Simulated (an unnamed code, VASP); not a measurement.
**BeTe: VASP beside the unnamed code**

One calculation is typed for both programs; each brings its own data sets. How far apart do they land? The cell is taken from a series of runs on this material, whose earlier steps may have relaxed, scaled, displaced or heated it; both programs get it as it stands.

Calculated with the unnamed code; plane waves, with VASP 6.6.1 beside it; PBE with D3(BJ).

### Step 1. The starting structure

Symmetry: F-43m, No. 216, cubic system. Conventional cell: a = 5.663 Å, b = 5.663 Å, c = 5.663 Å, α = 90.00°, β = 90.00°, γ = 90.00°. Nearest to Be lie 4 Te at 2.45 Å. Nearest to Te lie 4 Be at 2.45 Å. Farther neighbours and most contacts between anions are not listed.

### Step 2. VASP: relaxation of cell and atoms, PBE with D3(BJ)

The relaxed volume is the usual yardstick between codes: in a stiff, nearly cubic crystal its relative difference is about their pressure difference at one cell divided by the bulk modulus.

Lines of VASP's logs that name or quote its potential files are left out.

File INCAR:

```
SYSTEM = BeTe
ALGO = Normal
EDIFF = 1E-7
EDIFFG = -0.005
ENCUT = 600
GGA = PE
IBRION = 2
ISIF = 3
ISMEAR = 0
IVDW = 12
LASPH = .True.
LCHARG = .False.
LREAL = .False.
LWAVE = .False.
NELM = 80
NSW = 80
PREC = Accurate
SIGMA = 0.02
```

File POSCAR:

```
BeTe
1.0
    0.0000000000      2.8314587876      2.8314587876
    2.8314587876      0.0000000000      2.8314587876
    2.8314587876      2.8314587876      0.0000000000
Be Te
1 1
Direct
    0.0000000000      0.0000000000      0.0000000000
    0.7500000000      0.7500000000      0.7500000000
```

File KPOINTS:

```
k-points
0
Gamma
  8 8 8
  0 0 0
```

The projector-augmented-wave data sets are Be and Te (PBE family, release 64).

Command:

```console
$ mpirun -np 1 vasp_std > vasp.out
```

Numbers of over 12 decimals in the logs are rounded to 6 here.

What it wrote:

```text
[banner, memory and clock lines left out]
POSCAR found type information on POSCAR BeTe
 POSCAR found :  2 types and       2 ions
 LDA part: xc-table for (Slater+PW92), standard interpolation
 POSCAR, INCAR and KPOINTS ok, starting setup
 FFT: planning ... GRIDC
 FFT: planning ... GRID_SOFT
 FFT: planning ... GRID
 WAVECAR not read
 entering main loop
N       E                     dE             d eps       ncg     rms          rms(c)
DAV:   1     0.219538921466E+02    0.21954E+02   -0.36090E+03   464   0.898E+02
DAV:   2    -0.693138582277E+01   -0.28885E+02   -0.27965E+02   624   0.102E+02
DAV:   3    -0.773854239027E+01   -0.80716E+00   -0.80716E+00   600   0.230E+01
DAV:   4    -0.774540318355E+01   -0.68608E-02   -0.68608E-02   704   0.203E+00
DAV:   5    -0.774541633300E+01   -0.13149E-04   -0.13149E-04   616   0.838E-02    0.402E+00
DAV:   6    -0.765192219102E+01    0.93494E-01   -0.12880E-01   544   0.183E+00    0.242E+00
DAV:   7    -0.762356207029E+01    0.28360E-01   -0.10854E-01   624   0.179E+00    0.453E-01
DAV:   8    -0.762417732513E+01   -0.61525E-03   -0.55444E-03   528   0.527E-01    0.773E-02
DAV:   9    -0.762443358897E+01   -0.25626E-03   -0.34625E-04   616   0.145E-01    0.219E-02
DAV:  10    -0.762446965377E+01   -0.36065E-04   -0.51785E-05   552   0.441E-02    0.178E-02
DAV:  11    -0.762447470728E+01   -0.50535E-05   -0.41698E-06   584   0.149E-02    0.756E-03
DAV:  12    -0.762447668239E+01   -0.19751E-05   -0.41400E-06   520   0.151E-02    0.257E-03
DAV:  13    -0.762447670730E+01   -0.24910E-07   -0.15390E-08   592   0.104E-03
   1 F= -.82895774E+01 E0= -.82895774E+01  d E =-.828958E+01
       N       E                     dE             d eps       ncg     rms          rms(c)
DAV:   1    -0.765008065708E+01   -0.25604E-01   -0.98738E-01   520   0.527E+00    0.117E+00
DAV:   2    -0.761236538403E+01    0.37715E-01   -0.81527E-02   480   0.163E+00    0.554E-01
DAV:   3    -0.760328624006E+01    0.90791E-02   -0.39140E-02   536   0.100E+00    0.291E-01
DAV:   4    -0.760294645686E+01    0.33978E-03   -0.91866E-04   520   0.229E-01    0.222E-01
DAV:   5    -0.760270616338E+01    0.24029E-03   -0.57106E-04   592   0.138E-01    0.374E-02
DAV:   6    -0.760270362193E+01    0.25414E-05   -0.25805E-05   496   0.319E-02    0.157E-02
DAV:   7    -0.760270378471E+01   -0.16278E-06   -0.15379E-06   624   0.101E-02    0.547E-03
DAV:   8    -0.760270395728E+01   -0.17257E-06   -0.82365E-08   552   0.217E-03    0.228E-03
DAV:   9    -0.760270404205E+01   -0.84776E-07   -0.55770E-08   256   0.139E-03
   2 F= -.83029952E+01 E0= -.83029952E+01  d E =-.134179E-01
       N       E                     dE             d eps       ncg     rms          rms(c)
DAV:   1    -0.760961430246E+01   -0.69103E-02   -0.21906E-02   512   0.777E-01    0.170E-01
DAV:   2    -0.760877195805E+01    0.84234E-03   -0.18464E-03   480   0.249E-01    0.814E-02
DAV:   3    -0.760856287807E+01    0.20908E-03   -0.88181E-04   536   0.150E-01    0.402E-02
DAV:   4    -0.760855378442E+01    0.90937E-05   -0.20138E-05   528   0.343E-02    0.318E-02
DAV:   5    -0.760854694762E+01    0.68368E-05   -0.12076E-05   584   0.201E-02    0.570E-03
DAV:   6    -0.760854722305E+01   -0.27543E-06   -0.59016E-07   520   0.476E-03    0.201E-03
DAV:   7    -0.760854721359E+01    0.94662E-08   -0.40209E-08   272   0.153E-03
   3 F= -.83034478E+01 E0= -.83034478E+01  d E =-.138704E-01
[... lines that VASP prints between these steps are left out, but for these:]
 reached required accuracy - stopping structural energy minimisation
```

Parts of OUTCAR (step 2):

```text
 ion  position               nearest neighbor table
   1  0.000  0.000  0.000-   2 2.45   2 2.45   2 2.45   2 2.45
   2  0.750  0.750  0.750-   1 2.45   1 2.45   1 2.45   1 2.45

----------------------------------------------------------------------------------------

  volume of cell :      45.4005

  direct lattice vectors                    reciprocal lattice vectors
     0.000000000  2.831458788  2.831458788    -0.176587419  0.176587419  0.176587419
     2.831458788  0.000000000  2.831458788     0.176587419 -0.176587419  0.176587419
     2.831458788  2.831458788  0.000000000     0.176587419  0.176587419 -0.176587419

 Following reciprocal coordinates:
            Coordinates               Weight
  0.000000  0.000000  0.000000      1.000000
  0.125000  0.000000  0.000000      8.000000
  0.250000  0.000000  0.000000      8.000000
  0.375000  0.000000  0.000000      8.000000
  0.500000  0.000000  0.000000      4.000000
  0.125000  0.125000  0.000000      6.000000
  0.250000  0.125000  0.000000     24.000000
  0.375000  0.125000  0.000000     24.000000
  0.500000  0.125000  0.000000     24.000000
 -0.375000  0.125000  0.000000     24.000000
 -0.250000  0.125000  0.000000     24.000000
 -0.125000  0.125000  0.000000     12.000000
  0.250000  0.250000  0.000000      6.000000
  0.375000  0.250000  0.000000     24.000000
  0.500000  0.250000  0.000000     24.000000
 -0.375000  0.250000  0.000000     24.000000
 -0.250000  0.250000  0.000000     12.000000
  0.375000  0.375000  0.000000      6.000000
[...]
3       4.6748      2.00000
      4       4.6748      2.00000
      5       8.7479      0.00000
      6       9.8629      0.00000
      7       9.8629      0.00000
      8      12.5378      0.00000

 k-point     4 :       0.3750    0.0000    0.0000
  band No.  band energies     occupation
      1      -5.9656      2.00000
      2       0.3375      2.00000
      3       4.3265      2.00000
      4       4.3265      2.00000
      5       8.5796      0.00000
      6       9.9902      0.00000
      7       9.9902      0.00000
      8      13.2432      0.00000

 k-point     5 :       0.5000    0.0000    0.0000
  band No.  band energies     occupation
      1      -5.6786      2.00000
      2      -0.3242      2.00000
      3       4.2018      2.00000
      4       4.2018      2.00000
      5       8.5197      0.00000
      6       9.9549      0.00000
      7       9.9549      0.00000
      8      13.1863      0.00000

 k-point     6 :       0.1250    0.1250    0.0000
  band No.  band energies     occupation
      1      -6.8820      2.00000
      2       4.2683      2.00000
      3       4.6867      2.00000
      4       4.6867      2.00000
      5       8.5778      0.00000
      6       9.9581      0.00000
      7       9.9581      0.00000
      8      10.3696      0.00000

 [... further k-points ...]

------------------------ aborting loop because EDIFF is reached ----------------------------------------

 Edisp (eV)   -0.69490

 E8    (eV) :    -0.2960

  FORCE on cell =-STRESS in cart. coord.  units (eV):
  Direction    XX          YY          ZZ          XY          YZ          ZX
  --------------------------------------------------------------------------------------
  augment   -26.10083   -26.10083   -26.10083    -0.00000    -0.00000    -0.00000
  -------------------------------------------------------------------------------------
  Total       0.00191     0.00191     0.00191    -0.00000     0.00000    -0.00000
  in kB       0.07041     0.07041     0.07041    -0.00000     0.00000    -0.00000
  external pressure =        0.07 kB  Pullay stress =        0.00 kB

 VOLUME and BASIS-vectors are now :
 -----------------------------------------------------------------------------
  energy-cutoff  :      600.00
  volume of cell :       43.57
      direct lattice vectors                 reciprocal lattice vectors
     0.000000000  2.792881946  2.792881946    -0.179026543  0.179026543  0.179026543
     2.792881946  0.000000000  2.792881946     0.179026543 -0.179026543  0.179026543
     2.792881946  2.792881946  0.000000000     0.179026543  0.179026543 -0.179026543

 POSITION                                       TOTAL-FORCE (eV/Angst)
 -----------------------------------------------------------------------------------
      0.00000      0.00000      0.00000        -0.000000     -0.000000     -0.000000
      4.18932      4.18932      4.18932         0.000000      0.000000      0.000000
 -----------------------------------------------------------------------------------
    total drift:                               -0.000000     -0.000000     -0.000000

  FREE ENERGIE OF THE ION-ELECTRON SYSTEM (eV)
  ---------------------------------------------------
  free  energy   TOTEN  =        -8.3034477789 eV

  energy  without entropy=       -8.3034477789  energy(sigma->0) =       -8.30344778

 reached required accuracy - stopping structural energy minimisation

[... 18 further parts left out ...]
```

CONTCAR:

```
BeTe
   1.00000000000000
     0.0000000000000000    2.7928819461850862    2.7928819461850862
     2.7928819461850862    0.0000000000000000    2.7928819461850862
     2.7928819461850862    2.7928819461850862    0.0000000000000000
  Be              Te
     1     1
Direct
     0.0000000000000000    0.0000000000000000    0.0000000000000000
     0.7500000000000000    0.7500000000000000    0.7500000000000000
```

### Step 3. The unnamed code: relaxation of cell and atoms, PBE with D3(BJ)

The unnamed code runs on its default PAW (the set named soft_2) files.

The same cell, functional, mesh and smearing now go to the unnamed code, which takes its cutoff from its data sets.

File input.yaml:

```yaml
crystal:
  lattice:
    - [0.0, 2.8314587876, 2.8314587876]
    - [2.8314587876, 0.0, 2.8314587876]
    - [2.8314587876, 2.8314587876, 0.0]
  atoms:
    - { symbol: Be, position: [0.0, 0.0, 0.0] }
    - { symbol: Te, position: [0.75, 0.75, 0.75] }
kpoints:
  mp_grid: { grid: [8, 8, 8] }
hamiltonian:
  xc: pbe
  dispersion: d3bj
scf:
  occupations: { method: gaussian, width: 0.02 }
output:
  forces: true
  stress: true
  eigenvalues: true
  write_density: true
  write_potential: true
  elf: true
  volumetric_format: npy
relax:
  adjacent_minimum: "off"
  f_tol: 0.005
  max_steps: 60
  cell: { stress_tol: 0.03 }
```

Command:

```console
$ dft run input.yaml --threads 4 --pin off --max-ram 8192MiB --backend cpu --events-out ev --progress --plain --runs-dir out
```

What it wrote:

```text
Engine: dft, aarch64-unknown-linux-gnu
Pseudopotentials: kind: paw
Pseudopotential: Be, paw, valence charge 2, recommended cutoff 420 eV (normal), Be.paw
Pseudopotential: Te, paw, valence charge 16, recommended cutoff 420 eV (normal), Te.paw
Functional definition: PBE
  parameter kappa = 0.804
  parameter beta = 0.066725
  exchange = pbe_x(kappa = kappa, mu = beta*pi^2/3)
  correlation = pbe_c(beta = beta)
Crystal: 2 atoms, lattice volume = 45.401 Å³
Basis set: ecut = 420 eV, 893 PW (Γ), exchange–correlation on 54×54×54 points (8 copies of the dense FFT grid, shifted against one another)
Bands: 13, of which v1, the nominal top of the filled ones, is band 9 counted from 1 (8 counted from 0)
Symmetry: 24 space group operations
Space group: F-43m (ITA 216), of the structure as read, at distance tolerance 3.6e-5 Å
k-points: 29 of 512 (time reversal used)
Non-local potential: Be, projectors of the file, l = 0: 2, l = 1: 2, l = 2: 1
Non-local potential: Te, projectors of the file, l = 0: 2, l = 1: 2, l = 2: 2, l = 3: 2
PAW form: soft (Blöchl's): semilocal exchange-correlation on the pseudo side does not see the compensation charge
PAW one-centre angular grid: Be, 110 points (default); XC on 64 Gauss nodes
PAW one-centre angular grid: Te, 590 points (default); XC on 64 Gauss nodes
Initial density: superposition of atomic densities (neutral atoms: chi_scale 0, normalization atom), corrected by the library's trained network
Initial wavefunctions: pseudopotential atomic-orbital guess
Functional: x = pbe(κ = 0.804, μ = 0.219515), c = pbe(β = 0.066725)
SCF iter   1: F=—  HF=-7074.110195 eV  |F-HF|=—  |Δ(HF+E_count)|=         —  Δρ=5.70e-4  dr2=2.07e-4  ethr=1.77e-3  ⟨swp⟩=7.2  Hψ=2474  notcnv=0
preconditioner: auto → none  [insulator: Δε(μ)=2.029 eV  Ē_g=10.216 eV  σ=0.020 eV  W_gap=1.00  n_scr=14 (ndim 8)  ℏωp=15.6 eV  f_vac=0.010  D(μ)=0.00/eV (n_scr^D=0)  ε∞_Penn≈3.3]
SCF iter   2: F=—  HF=-7074.110031 eV  |F-HF|=—  |Δ(HF+E_count)|=   1.64e-4  Δρ=4.13e-4  dr2=1.28e-4  ethr=1.15e-6  ⟨swp⟩=2.3  Hψ=977  notcnv=0
SCF iter   3: F=—  HF=-7074.109995 eV  |F-HF|=—  |Δ(HF+E_count)|=   3.53e-5  Δρ=2.16e-4  dr2=2.16e-5  ethr=7.10e-7  ⟨swp⟩=2.1  Hψ=485  notcnv=0
SCF iter   4: F=—  HF=-7074.110047 eV  |F-HF|=—  |Δ(HF+E_count)|=   5.13e-5  Δρ=1.29e-4  dr2=1.47e-5  ethr=1.20e-7  ⟨swp⟩=2.0  Hψ=638  notcnv=0
SCF iter   5: F=—  HF=-7074.110043 eV  |F-HF|=—  |Δ(HF+E_count)|=   3.35e-6  Δρ=7.93e-5  dr2=5.63e-6  ethr=8.19e-8  ⟨swp⟩=1.0  Hψ=377  notcnv=0
SCF iter   6: F=—  HF=-7074.110041 eV  |F-HF|=—  |Δ(HF+E_count)|=   1.87e-6  Δρ=3.15e-5  dr2=8.96e-7  ethr=3.13e-8  ⟨swp⟩=2.0  Hψ=486  notcnv=0
SCF iter   7: F=-7074.110041 eV  HF=-7074.110041 eV  |F-HF|=7.40e-8  |Δ(HF+E_count)|=   3.18e-7  Δρ=9.81e-6  dr2=8.47e-8  ethr=5.56e-10  ⟨swp⟩=7.1  Hψ=2342  notcnv=0
SCF 1 converged in 7 iterations: F = -7074.110041 eV  dr2 = 8.47e-8
  greatest PAW one-centre occupation: 0.998 electrons in one spin orbital (limit 2), on the Te atom at site 1 (counted from 0), in its partial waves of l = 2
relax step   1: F+E_penalty+E_count = -7074.11004102 eV  Δ(F+E_penalty+E_count) = +0.000e0 eV  max|allowed force component| = 1.399e-16 eV/Å  Δτ_max = 0.0000 Å  P = -2.478 GPa  Ω = 45.401 Å³  (7 SCF iters, dr2 threshold 1.00e-7 eV, accepted)
[...]
relax step   2: F+E_penalty+E_count = -7074.12324020 eV  Δ(F+E_penalty+E_count) = -1.320e-2 eV  max|allowed force component| = 2.544e-17 eV/Å  Δτ_max = 0.0000 Å  P = +1.161 GPa  Ω = 42.684 Å³  energy of the carried Pulay correction = +4.213e-4 eV  (5 SCF iters, dr2 threshold 2.00e-7 eV, accepted)
[...]
relax step   3: F+E_penalty+E_count = -7074.12586988 eV  Δ(F+E_penalty+E_count) = -2.630e-3 eV  max|allowed force component| = 4.857e-17 eV/Å  Δτ_max = 0.0000 Å  P = -0.075 GPa  Ω = 43.515 Å³  energy of the carried Pulay correction = +2.897e-4 eV  (5 SCF iters, dr2 threshold 2.00e-7 eV, accepted)
[...]
relax step   4: F+E_penalty+E_count = -7074.12589032 eV  Δ(F+E_penalty+E_count) = -2.044e-5 eV  max|allowed force component| = 4.452e-17 eV/Å  Δτ_max = 0.0000 Å  P = -0.002 GPa  Ω = 43.463 Å³  energy of the carried Pulay correction = +2.978e-4 eV  (4 SCF iters, dr2 threshold 1.41e-8 eV, accepted)
[...]
relax step   5: F+E_penalty+E_count = -7074.12560764 eV  Δ(F+E_penalty+E_count) = +2.827e-4 eV  max|allowed force component| = 4.279e-17 eV/Å  Δτ_max = 0.0000 Å  P = -0.005 GPa  Ω = 43.463 Å³  stress off target by 4.85e-3 GPa  SCF on the basis re-selected at this cell (its energy is not comparable with the rows above)  (5 SCF iters)
basis re-selected at this cell: Δ(F+E_penalty+E_count) = +2.827e-4 eV, ΔP = -0.003 GPa vs the last step (what re-selecting the basis moved, of the pressure what is left beyond the Pulay correction that the steps carried, after the strain that the cell walked since its last selection, with what the two solves' SCF thresholds leave and, on support functions, any second-order correction that the steps lacked; it is no m [...]
SCF converged after 5 iterations
Free energy (F): -7074.125608 eV
Harris-Foulkes:  -7074.125608 eV  (|F-HF|=6.37e-12)
Internal energy: -7074.125608 eV  (E = F + TS)
E sigma→0 (E₀):  -7074.125608 eV
Fermi energy:    8.741869 eV
--- Per-component energies (eV) ---
  E_band       = -262.706295
  E_kinetic    = 200.579775
  E_local      = -1346.231784  (includes V_loc(G=0)·N_el)
  E_nonlocal   = -304.992630
  E_hartree    = 847.704946
  E_xc         = -143.685622
  E_vxc        = -124.562986  (∫ρ·V_xc dr)
  E_paw        = -4722.817465  (= ΣΔE_a)
  E_vpaw       = -382.908368  (= ΣTr[D̂ρ^β])
  E_aug_tail   = -0.000164  (compensation charges beyond the density's cutoff)
  E_ewald      = -1603.985783
  E_disp       = -0.696880  (pairwise vdW)
  E_smearing   = -0.000000  (= −TS)
  E_closure    = 0.000000  (closes the sum)
  Σ components = -7074.125608   (vs F -7074.125608, Δ=0.00e0)
--- Forces (eV/Å), atoms counted from 1 ---
  atom   1  Be    -0.00000000     0.00000000     0.00000000
  atom   2  Te     0.00000000     0.00000000     0.00000000
  max |Σ_I F_I| component: 1.18e-16 eV/Å
--- Stress (GPa, compression-positive) ---
       -0.004852      -0.000000      -0.000000
       -0.000000      -0.004852       0.000000
       -0.000000       0.000000      -0.004852
  P = ⅓ Tr σ = -0.0049 GPa (-0.049 kbar)
--- Band table (eV; the first three rows and the last of 29) ---
  k-point 0: bands = [... 5 lower, -4.6985, 7.7815, 7.7815, 7.7815, 11.3876, 11.3876, 11.3876, 11.8075]
  k-point 1: bands = [... 5 lower, -4.5452, 6.4348, 7.5350, 7.5350, 11.3806, 11.7454, 11.7454, 13.0583]
  k-point 2: bands = [... 5 lower, -4.1207, 4.3741, 7.0791, 7.0791, 11.1717, 12.2911, 12.2911, 14.9652]
  k-point 28: bands = [... 5 lower, -2.7339, 3.0856, 3.9494, 4.4507, 13.1017, 13.3403, 13.4134, 14.0989]
--- Relaxed structure (4 steps of the walk, 4 accepted, 1 SCFs on fresh bases) ---
  F+E_penalty+E_count = -7074.12560764 eV   max|allowed force component| = 4.279e-17 eV/Å   (the final SCF, on the basis selected at the relaxed cell)
  cell:  # Å, volume = 43.4634 Å³
    - [0, 2.790603, 2.790603]
    - [2.790603, 0, 2.790603]
    - [2.790603, 2.790603, 0]
  atoms:
    - { symbol: Be, position: [0, 0, 0] }
    - { symbol: Te, position: [0.750000, 0.750000, 0.750000] }
```

Elapsed: 5.8 s, on 4 threads of Arm Neoverse N1, shared host; peak memory 0.34 GiB.

Reading the cycles: dr2 is the Hartree energy of the density residual (eV), the measure of convergence; HF is the Harris–Foulkes estimate of the energy, which meets the free energy F at convergence.

### Step 4. Differences

Known differences besides the potentials themselves: the data sets hold 18 valence electrons in the unnamed code (on its default PAW (the set named soft_2) files) and 8 in VASP; the cutoff is 420 eV in the unnamed code and 600 eV in VASP; the unnamed code adds a Pulay correction to the stress that steers its cell, VASP none. Total energies have different zeros and are not compared.

Both answers:

```csv
quantity,unnamed code,VASP,difference
volume (Å³),43.46,43.57,-0.24 %
"edge a after relaxation, in the typed setting (Å)",3.946,3.950,-0.08 %
```

### Step 5. Outcome

```
difference in volume (relaxation of cell and atoms, PBE with D3(BJ)) : -0.24 %
```

In words: The difference in volume is -0.24 % (relaxation of cell and atoms, PBE with D3(BJ)), within the 1.2 % picked in this series as the mark of a large difference, as far as the stopping tolerances let one tell. The data sets hold unlike numbers of valence electrons (18 in the unnamed code and 8 in VASP), so part of the differences may come from the potentials. How closely two codes agree says nothing of how well the functional describes the real material.

[Lines on the potential files, build, host, timing and source positions are cut from VASP's logs without a mark.]

[Logs are printed without paths, hosts, clocks, repeated set-up lines and the standing remarks that a program may print on its own settings, such as how far it seeks lower states.]

[Hosts, paths, dates, database ids (printed as entryN), source tags and the programs' standing remarks are cut or masked in the printed files.]

[VASP runs that did not converge can be left out without a line of their own.]
